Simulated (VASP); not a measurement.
Here is a VASP 6.6.1 calculation.

The input POSCAR:

```
SrAl2H2
1.0
    4.5211718351      0.0000000000      0.0000000000
   -2.2605859176      3.9154496641      0.0000000000
    0.0000000000      0.0000000000      4.7671039813
Sr Al H
1 2 2
Direct
    0.0000000000      0.0000000000      0.0000000000
    0.3333333333      0.6666666667      0.4592165765
    0.6666666667      0.3333333333      0.5407834235
    0.3333333333      0.6666666667      0.1029242737
    0.6666666667      0.3333333333      0.8970757263
```

File INCAR.step1:

```
PREC     = Accurate       # precision mode
ENCUT    = 520            # plane-wave cutoff, eV
ISMEAR   = 0              # smearing method
SIGMA    = 0.1            # smearing width, eV
LREAL    = F              # projectors in reciprocal space
LASPH    = T              # aspherical terms in the spheres
NELM     = 100            # most SCF steps
NBANDS   = 17             # bands
GGA      = PE             # functional
ALGO     = Normal         # electronic algorithm
EDIFF    = 1E-4           # SCF threshold, eV
LWAVE    = T              # write WAVECAR
LCHARG   = F              # write CHGCAR
```

Contents of INCAR.step2:

```
PREC     = Accurate       # precision mode
ENCUT    = 520            # plane-wave cutoff, eV
EDIFF    = 1E-6           # SCF threshold, eV
ISMEAR   = 0              # smearing method
SIGMA    = 0.1            # smearing width, eV
LREAL    = F              # projectors in reciprocal space
LASPH    = T              # aspherical terms in the spheres
NELM     = 100            # most SCF steps
ALGO     = Normal         # electronic algorithm
ISIF     = 2              # what is computed and relaxed
LWAVE    = F              # write WAVECAR
LCHARG   = F              # write CHGCAR
METAGGA  = R2SCAN         # meta-GGA
LMIXTAU  = T            
NBANDS   = 17             # bands
ISTART   = 1
```

The input KPOINTS:

```
regular mesh
0
Gamma
  9 9 8
```

Potentials or basis: VASP PAW PBE potentials, release 64 (Sr_sv, Al, H).

The run is started by

```console
$ cat potpaw_PBE.64/Sr_sv/POTCAR potpaw_PBE.64/Al/POTCAR potpaw_PBE.64/H/POTCAR > POTCAR
$ cp INCAR.step1 INCAR
$ mpirun -np 1 vasp_std > vasp.out
$ cp INCAR.step2 INCAR
$ mpirun -np 1 vasp_std > vasp.out
```

Question: Estimate the band gap on the k mesh.

Answer: None (metal or under the smearing width).

Question: Predict the largest force.

Answer: 0.014 eV/Å.

Question: Predict the pressure.

Answer: -0.1 GPa.

Forces in eV/Å, atoms in the order of the input:
```
Sr   0.000  0.000  0.000
Al   0.000  0.000  0.001
Al   0.000  0.000 -0.001
H    0.000  0.000  0.014
H    0.000  0.000 -0.014
```

Caveat: the PAW data sets were made with another functional, which shifts forces and pressure a little.

The r2SCAN single point behind this (5 atoms in its input) took 2.6 min (wall time) on one MPI rank of Intel Xeon Platinum 8559C (Emerald Rapids). The host was shared, so the time is rough.
